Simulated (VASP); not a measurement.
# Rb4Sn2Au7 (R-3m) in VASP: further runs

Runs on Rb4Sn2Au7. Level: r2SCAN. Tasks: single point.

Everything below comes from runs of VASP 6.6.1. Logs are shortened: lines on timing, memory, paths and dates and some standing lists are left out, and cuts for length are marked.

## (1) The cell of the first run

It takes space group R-3m (No. 166, trigonal). Conventional cell: a = 6.764 Å, b = 6.764 Å, c = 28.772 Å, α = 90.00°, β = 90.00°, γ = 120.00°. Within 4.7 Å of Rb (site symmetry 3m) lie 9 Au at 3.57 to 3.92 Å and 4 Rb at 3.66 to 4.10 Å and 6 Sn at 3.99 to 4.40 Å. Rb (site symmetry 3m) has 12 Au at 3.59 to 3.94 Å and 4 Rb at 3.66 to 4.04 Å and 4 Sn at 3.90 to 4.84 Å within 4.9 Å. Within 3.4 Å of Sn (site symmetry 3m) lie 3 Au at 2.59 Å and 1 Sn at 2.82 Å. Au (site symmetry -3m) has 6 Au at 2.74 Å within 3.6 Å. Au (site symmetry m) has 1 Sn at 2.59 Å and 3 Au at 2.74 to 2.76 Å within 3.4 Å.

## (2) Single point, r2SCAN

Input file POSCAR:

```
Rb4Sn2Au7
1.0
    3.3820616092      1.9526341805      9.5908204000
   -3.3820616092      1.9526341805      9.5908204000
    0.0000000000     -3.9052683609      9.5908204000
Rb Sn Au
4 2 7
Direct
    0.8118388865      0.8118388865      0.8118388865
    0.1881611135      0.1881611135      0.1881611135
    0.6846720316      0.6846720316      0.6846720316
    0.3153279684      0.3153279684      0.3153279684
    0.4509349780      0.4509349780      0.4509349780
    0.5490650220      0.5490650220      0.5490650220
    0.0000000000      0.0000000000      0.0000000000
    0.7867560259      0.1946665822      0.7867560259
    0.7867560259      0.7867560259      0.1946665822
    0.1946665822      0.7867560259      0.7867560259
    0.2132439741      0.8053334178      0.2132439741
    0.8053334178      0.2132439741      0.2132439741
    0.2132439741      0.2132439741      0.8053334178
```

Input file INCAR.step1:

```
SYSTEM = Rb4Sn2Au7
ALGO = Normal ; EDIFF = 1E-5
ENCUT = 550 ; GGA = PE
GGA_COMPAT = .False. ; ISMEAR = -1
KPAR = 4 ; LASPH = .True.
LCHARG = .False. ; LREAL = .False.
LWAVE = .True. ; NBANDS = 82
NELM = 120 ; PREC = Accurate
SIGMA = 0.1
```

Input file INCAR.step2:

```
SYSTEM = Rb4Sn2Au7
ALGO = Normal ; EDIFF = 1E-6
ENCUT = 550 ; GGA_COMPAT = .False.
ISIF = 2 ; ISMEAR = -1
ISTART = 1 ; KPAR = 4
LASPH = .True. ; LCHARG = .False.
LMIXTAU = .True. ; LREAL = .False.
LWAVE = .False. ; METAGGA = R2SCAN
NBANDS = 82 ; NELM = 120
PREC = Accurate ; SIGMA = 0.1
```

Input file KPOINTS:

```
k-points
0
Gamma
  6 6 6
  0 0 0
```

Potentials or basis: VASP PAW PBE potentials, release 64 (Rb_sv, Sn_d, Au).

On the command line:

```console
cat potpaw_PBE.64/Rb_sv/POTCAR potpaw_PBE.64/Sn_d/POTCAR potpaw_PBE.64/Au/POTCAR > POTCAR
cp INCAR.step1 INCAR
mpirun -np 4 vasp_std > vasp.out
cp INCAR.step2 INCAR
mpirun -np 4 vasp_std > vasp.out
```

OUTCAR:

```text
SYSTEM = Rb4Sn2Au7
   EDIFF = 1E-6
   ENCUT = 550
   ISIF = 2
   ISMEAR = -1
   ISTART = 1
   LASPH = .True.
   LREAL = .False.
   METAGGA = R2SCAN
   NELM = 120
   PREC = Accurate

 ion  position               nearest neighbor table
   1  0.812  0.812  0.812-   9 3.57   8 3.57  10 3.57   3 3.66  11 3.92  12 3.92  12 3.92  11 3.92
                            13 3.92  13 3.92   5 3.99   5 3.99   5 3.99   2 4.10   2 4.10   2 4.10
   2  0.188  0.188  0.188-  13 3.57  12 3.57  11 3.57   4 3.66   8 3.92  10 3.92   8 3.92  10 3.92
                             9 3.92   9 3.92   6 3.99   6 3.99   6 3.99   1 4.10   1 4.10   1 4.10
   3  0.685  0.685  0.685-   9 3.59   8 3.59  10 3.59   1 3.66  11 3.80  12 3.80  11 3.80  12 3.80
                            13 3.80  13 3.80   6 3.90   7 3.94   7 3.94   7 3.94   4 4.04   4 4.04
   4  0.315  0.315  0.315-  13 3.59  12 3.59  11 3.59   2 3.66   8 3.80  10 3.80  10 3.80   8 3.80
                             9 3.80   9 3.80   5 3.90   7 3.94   7 3.94   7 3.94   3 4.04   3 4.04
   5  0.451  0.451  0.451-  13 2.59  12 2.59  11 2.59   6 2.82   4 3.90   1 3.99   1 3.99   1 3.99
                             2 4.40   2 4.40   2 4.40
   6  0.549  0.549  0.549-   9 2.59   8 2.59  10 2.59   5 2.82   3 3.90   2 3.99   2 3.99   2 3.99
                             1 4.40   1 4.40   1 4.40
   7  0.000  0.000  0.000-   9 2.74  13 2.74  10 2.74  11 2.74  12 2.74   8 2.74   3 3.94   4 3.94
                             3 3.94   3 3.94   4 3.94   4 3.94
   8  0.787  0.195  0.787-   6 2.59   7 2.74   9 2.76  10 2.76   1 3.57   3 3.59   4 3.80   4 3.80
                             2 3.92   2 3.92
   9  0.787  0.787  0.195-   6 2.59   7 2.74   8 2.76  10 2.76   1 3.57   3 3.59   4 3.80   4 3.80
                             2 3.92   2 3.92
  10  0.195  0.787  0.787-   6 2.59   7 2.74   9 2.76   8 2.76   1 3.57   3 3.59   4 3.80   4 3.80
                             2 3.92   2 3.92
  11  0.213  0.805  0.213-   5 2.59   7 2.74  13 2.76  12 2.76   2 3.57   4 3.59   3 3.80   3 3.80
                             1 3.92   1 3.92
  12  0.805  0.213  0.213-   5 2.59   7 2.74  13 2.76  11 2.76   2 3.57   4 3.59   3 3.80   3 3.80
                             1 3.92   1 3.92
  13  0.213  0.213  0.805-   5 2.59   7 2.74  11 2.76  12 2.76   2 3.57   4 3.59   3 3.80   3 3.80
                             1 3.92   1 3.92

  LATTYP: Found a trigonal (rhomboedric) cell.
 ALAT       =    10.3554312762
 COS(alpha) =     0.7866676864

  Lattice vectors:

 A1 = (   3.3820616092,   1.9526341805,   9.5908204000)
 A2 = (  -3.3820616092,   1.9526341805,   9.5908204000)
 A3 = (   0.0000000000,  -3.9052683609,   9.5908204000)

Analysis of symmetry for initial positions (statically):
=====================================================================
 Subroutine PRICEL returns:
 Original cell was already a primitive cell.

 Routine SETGRP: Setting up the symmetry group for a
 trigonal (rhombohedral) supercell.

 Subroutine GETGRP returns: Found 12 space group operations
 (whereof 12 operations were pure point group operations)
 out of a pool of 12 trial point group operations.

The static configuration has the point symmetry D_3d.

Analysis of symmetry for dynamics (positions and initial velocities):
=====================================================================
 Subroutine PRICEL returns:
 Original cell was already a primitive cell.

 Routine SETGRP: Setting up the symmetry group for a
 trigonal (rhombohedral) supercell.

 Subroutine GETGRP returns: Found 12 space group operations
 (whereof 12 operations were pure point group operations)
 out of a pool of 12 trial point group operations.

The dynamic configuration has the point symmetry D_3d.

 Subroutine INISYM returns: Found 12 space group operations
 (whereof 12 operations are pure point group operations),
 and found     1 'primitive' translations

----------------------------------------------------------------------------------------

                                     Primitive cell

  volume of cell :     380.0226

  direct lattice vectors                    reciprocal lattice vectors
     3.382061609  1.952634181  9.590820400     0.147838821  0.085354783  0.034755456
    -3.382061609  1.952634181  9.590820400    -0.147838821  0.085354783  0.034755456
     0.000000000 -3.905268361  9.590820400     0.000000000 -0.170709566  0.034755456

  length of vectors
    10.355431276 10.355431276 10.355431276     0.174211646  0.174211646  0.174211646

  position of ions in fractional coordinates (direct lattice)
     0.811838886  0.811838886  0.811838886
     0.188161114  0.188161114  0.188161114
     0.684672032  0.684672032  0.684672032
     0.315327968  0.315327968  0.315327968
     0.450934978  0.450934978  0.450934978
     0.549065022  0.549065022  0.549065022
     0.000000000  0.000000000  0.000000000
     0.786756026  0.194666582  0.786756026
     0.786756026  0.786756026  0.194666582
     0.194666582  0.786756026  0.786756026
     0.213243974  0.805333418  0.213243974
     0.805333418  0.213243974  0.213243974
     0.213243974  0.213243974  0.805333418

  ion indices of the primitive-cell ions
   primitive index   ion index
                 1           1
                 2           2
                 3           3
                 4           4
                 5           5
                 6           6
                 7           7
                 8           8
                 9           9
                10          10
                11          11
                12          12
                13          13

----------------------------------------------------------------------------------------

 KPOINTS: k-points

Automatic generation of k-mesh.
 Grid dimensions read from file:
 generate k-points for:    6    6    6

 Generating k-lattice:

  Cartesian coordinates                     Fractional coordinates (reciprocal lattice)
     0.024639803  0.014225797  0.005792576     0.166666667  0.000000000  0.000000000
    -0.024639803  0.014225797  0.005792576     0.000000000  0.166666667  0.000000000
     0.000000000 -0.028451594  0.005792576    -0.000000000 -0.000000000  0.166666667

  Length of vectors
     0.029035274  0.029035274  0.029035274

  Shift w.r.t. Gamma in fractional coordinates (k-lattice)
     0.000000000  0.000000000  0.000000000

 Subroutine IBZKPT returns following result:
 ===========================================

 Found     32 irreducible k-points:

 Following reciprocal coordinates:
            Coordinates               Weight
  0.000000  0.000000  0.000000      1.000000
  0.166667 -0.000000 -0.000000      6.000000
  0.333333  0.000000 -0.000000      6.000000
  0.500000 -0.000000 -0.000000      3.000000
  0.166667  0.166667  0.000000      6.000000
  0.333333  0.166667 -0.000000     12.000000
[... 16 lines left out ...]
  0.500000  0.500000  0.166667      6.000000
 -0.333333  0.500000  0.166667     12.000000
 [... further k-points ...]
   k-points           NKPTS =     32   k-points in BZ     NKDIM =     32   number of bands    NBANDS=     82
   number of dos      NEDOS =    301   number of ions     NIONS =     13
   total plane-waves  NPLWV = 512000
   dimension x,y,z NGX =    80 NGY =   80 NGZ =   80
   dimension x,y,z NGXF=   160 NGYF=  160 NGZF=  160
   ions per type =               4   2   7
   NGX,Y,Z   is equivalent  to a cutoff of  12.84, 12.84, 12.84 a.u.
   NGXF,Y,Z  is equivalent  to a cutoff of  25.69, 25.69, 25.69 a.u.
 SYSTEM =  Rb4Sn2Au7
   PREC   = accura    normal or accurate (medium, high low for compatibility)
   ISTART =      1    job   : 0-new  1-cont  2-samecut
   ICHARG =      0    charge: 1-file 2-atom 10-const
   ISPIN  =      1    spin polarized calculation?
   LNONCOLLINEAR =      F non collinear calculations
   LSORBIT =      F    spin-orbit coupling
   LASPH  =      T    aspherical Exc in radial PAW
   ENCUT  =  550.0 eV  40.42 Ry    6.36 a.u.  19.80 19.80 19.80*2*pi/ulx,y,z
   NELM   =    120;   NELMIN=  2; NELMDL=  0     # of ELM steps
   EDIFF  = 0.1E-05   stopping-criterion for ELM
   LREAL  =      F    real-space projection
   EDIFFG = 0.1E-04   stopping-criterion for IOM
   NSW    =      0    number of steps for IOM
   IBRION =     -1    ionic relax: 0-MD 1-quasi-New 2-CG
   NFREE  =      0    steps in history (QN), initial steepest desc. (CG)
   ISIF   =      2    stress and relaxation
   ISYM   =      2    0-nonsym 1-usesym 2-fastsym
   POTIM  = 0.5000    time-step for ionic-motion
   TEBEG  =    0.0;   TEEND  =   0.0 temperature during run
   PSTRESS=    0.0 pullay stress
   NELECT =     141.0000    total number of electrons
   NUPDOWN=      -1.0000    fix difference up-down
   EMIN   =  10.00;   EMAX   =-10.00  energy-range for DOS
   EFERMI =   0.00;   METHOD = LEGACY
   ISMEAR =    -1;   SIGMA  =   0.10  broadening in eV -4-tet -1-fermi 0-gaus
   EFERMI_NEDOS =   21; number of points for ismear=-14 and -15
   IALGO  =     38    algorithm
   IMIX   =      4    mixing-type and parameters
     AMIX     =   0.40;   BMIX     =  1.00
     AMIX_MAG =   1.60;   BMIX_MAG =  1.00
  volume/ion in A,a.u.               =      29.23       197.27
  Fermi-wavevector in a.u.,A,eV,Ry     =   1.176372  2.223021 18.828442  1.383851
  Thomas-Fermi vector in A             =   2.312737
   LORBIT       =      0    0 simple, 1 ext, 2 COOP (PROOUT), +10 PAW based schemes
   METAGGA = R2SCAN    functional components
   LHFCALC =     F    Hartree Fock is set to
   AEXX    =    0.0000 exact exchange contribution
   IVDW    =     0    specifies the selected vdW correction
   LEPSILON=     F    determine dielectric tensor
   LRPA    =     F    only Hartree local field effects (RPA)
 non-spin polarized calculation
  energy-cutoff  :      550.00
  volume of cell :      380.02
 maximum number of plane-waves:     11159
   NGX = 39   NGY = 39   NGZ = 39

 number of electron     141.0000001 magnetization

 Free energy of the ion-electron system (eV)
  ---------------------------------------------------
  ext. energy  EPLUGINS =         0.00000000
  ---------------------------------------------------
  free energy    TOTEN  =      -464.38636901 eV

  energy without entropy =     -464.27841643  energy(sigma->0) =     -464.33239272

 E-fermi :   4.5103     XC(G=0):  -9.8702

 val. band max:        4.5045410439   @ k =   0.1667   0.1667   0.0000
 cond. band min:       4.5224929958   @ k =   0.3333   0.3333  -0.0000
 fundamental gap:      0.0179519519
 Fermi energy:         4.5103239878

 k-point     1 :       0.0000    0.0000    0.0000
  band No.  band energies     occupation
      1     -24.7174      2.00000
      2     -24.6866      2.00000
      3     -24.5963      2.00000
      4     -24.5603      2.00000
      5     -17.6909      2.00000
      6     -17.5823      2.00000
[... 74 lines left out ...]
     81       8.1248      0.00000
     82       8.5542      0.00000

 k-point     2 :       0.1667   -0.0000   -0.0000
  band No.  band energies     occupation
      1     -24.7155      2.00000
      2     -24.6885      2.00000
      3     -24.5941      2.00000
      4     -24.5625      2.00000
      5     -17.6909      2.00000
      6     -17.5824      2.00000
[... 74 lines left out ...]
     81       8.2118      0.00000
     82       8.5273      0.00000
[... 1783 lines left out ...]
     81       8.2434      0.00000
     82       8.6259      0.00000

 k-point    24 :      -0.3333    0.5000    0.1667
  band No.  band energies     occupation
      1     -24.7068      2.00000
      2     -24.6970      2.00000
      3     -24.5841      2.00000
      4     -24.5725      2.00000
      5     -17.6909      2.00000
      6     -17.5828      2.00000
[... 74 lines left out ...]
     81       8.4213      0.00000
     82       8.4406      0.00000

 [... further k-points ...]

------------------------ aborting loop because EDIFF is reached ----------------------------------------

  FORCE on cell =-STRESS in cart. coord.  units (eV):
  Direction    XX          YY          ZZ          XY          YZ          ZX
  --------------------------------------------------------------------------------------
  -------------------------------------------------------------------------------------
  Total        4.5052280      4.5052280      4.9271881      0.0000000      0.0000000      0.0000000
  in kB       18.9940660     18.9940660     20.7730521      0.0000000      0.0000000      0.0000000
  external PRESSURE =      19.5870614 kB  Pullay stress =       0.0000000 kB

 VOLUME and BASIS-vectors are now :
 -----------------------------------------------------------------------------
  energy-cutoff  :      550.00
  volume of cell :      380.02
      direct lattice vectors                 reciprocal lattice vectors
     3.382061609  1.952634181  9.590820400     0.147838821  0.085354783  0.034755456
    -3.382061609  1.952634181  9.590820400    -0.147838821  0.085354783  0.034755456
     0.000000000 -3.905268361  9.590820400     0.000000000 -0.170709566  0.034755456

 POSITION                                       TOTAL-FORCE (eV/Angst)
 -----------------------------------------------------------------------------------
      0.00000      0.00000     23.35860         0.000000     -0.000000     -0.002491
      0.00000      0.00000      5.41386         0.000000      0.000000      0.002491
      0.00000      0.00000     19.69970         0.000000     -0.000000     -0.000116
      0.00000      0.00000      9.07276         0.000000      0.000000      0.000116
      0.00000      0.00000     12.97451         0.000000      0.000000      0.017198
      0.00000      0.00000     15.79795         0.000000     -0.000000     -0.017198
      0.00000      0.00000      0.00000         0.000000      0.000000     -0.000000
      2.00248     -1.15613     16.95828        -0.005675      0.003276     -0.000935
      0.00000      2.31227     16.95828         0.000000     -0.006553     -0.000935
     -2.00248     -1.15613     16.95828         0.005675      0.003276     -0.000935
     -2.00248      1.15613     11.81418         0.005675     -0.003276      0.000935
      2.00248      1.15613     11.81418        -0.005675     -0.003276      0.000935
      0.00000     -2.31227     11.81418         0.000000      0.006553      0.000935
 -----------------------------------------------------------------------------------
    total drift:                                0.000000      0.000000     -0.000000

  FREE ENERGIE OF THE ION-ELECTRON SYSTEM (eV)
  ---------------------------------------------------
  free  energy   TOTEN  =      -464.3863690087 eV

  energy  without entropy=     -464.2784164315  energy(sigma->0) =     -464.33239272
```

Wall time 40 min (4 MPI ranks of AMD EPYC 9R45 (Zen 5), shared host); peak memory 1.7 GiB.

Results:

```yaml
Free_energy: -464.3864 eV
Pressure: 2.0 GPa
Largest_force: 0.017 eV/Å
Band_gap_on_the_k_mesh: zero (an odd number of electrons rules out a gap without spin polarisation)
```

Forces in eV/Å, atoms in the order of the input:
```
Rb   0.000  0.000 -0.002
Rb   0.000  0.000  0.002
Rb   0.000  0.000  0.000
Rb   0.000  0.000  0.000
Sn   0.000  0.000  0.017
Sn   0.000  0.000 -0.017
Au   0.000  0.000  0.000
Au  -0.006  0.003 -0.001
Au   0.000 -0.007 -0.001
Au   0.006  0.003 -0.001
Au   0.006 -0.003  0.001
Au  -0.006 -0.003  0.001
Au   0.000  0.007  0.001
```

Levels at points of the mesh, in eV from the Fermi level:
```tsv
k point	band 69	band 70	band 71	band 72	band 73	band 74
(0.00, 0.00, 0.00)	-1.58	-1.58	-0.32	-0.29	-0.29	0.92
(0.50, 0.00, 0.00)	-2.10	-0.58	0.51	0.94	1.60	1.62
(0.50, 0.50, 0.00)	-1.79	-1.58	-0.18	0.01	0.58	1.55
(0.50, 0.50, 0.50)	-1.73	-1.73	-0.26	0.20	0.20	0.81
```

Caveat: the PAW data sets were made with another functional, which shifts forces and pressure a little; spin-orbit coupling is left out, which moves the levels of the heavy elements.

[end of part 1 of 2]
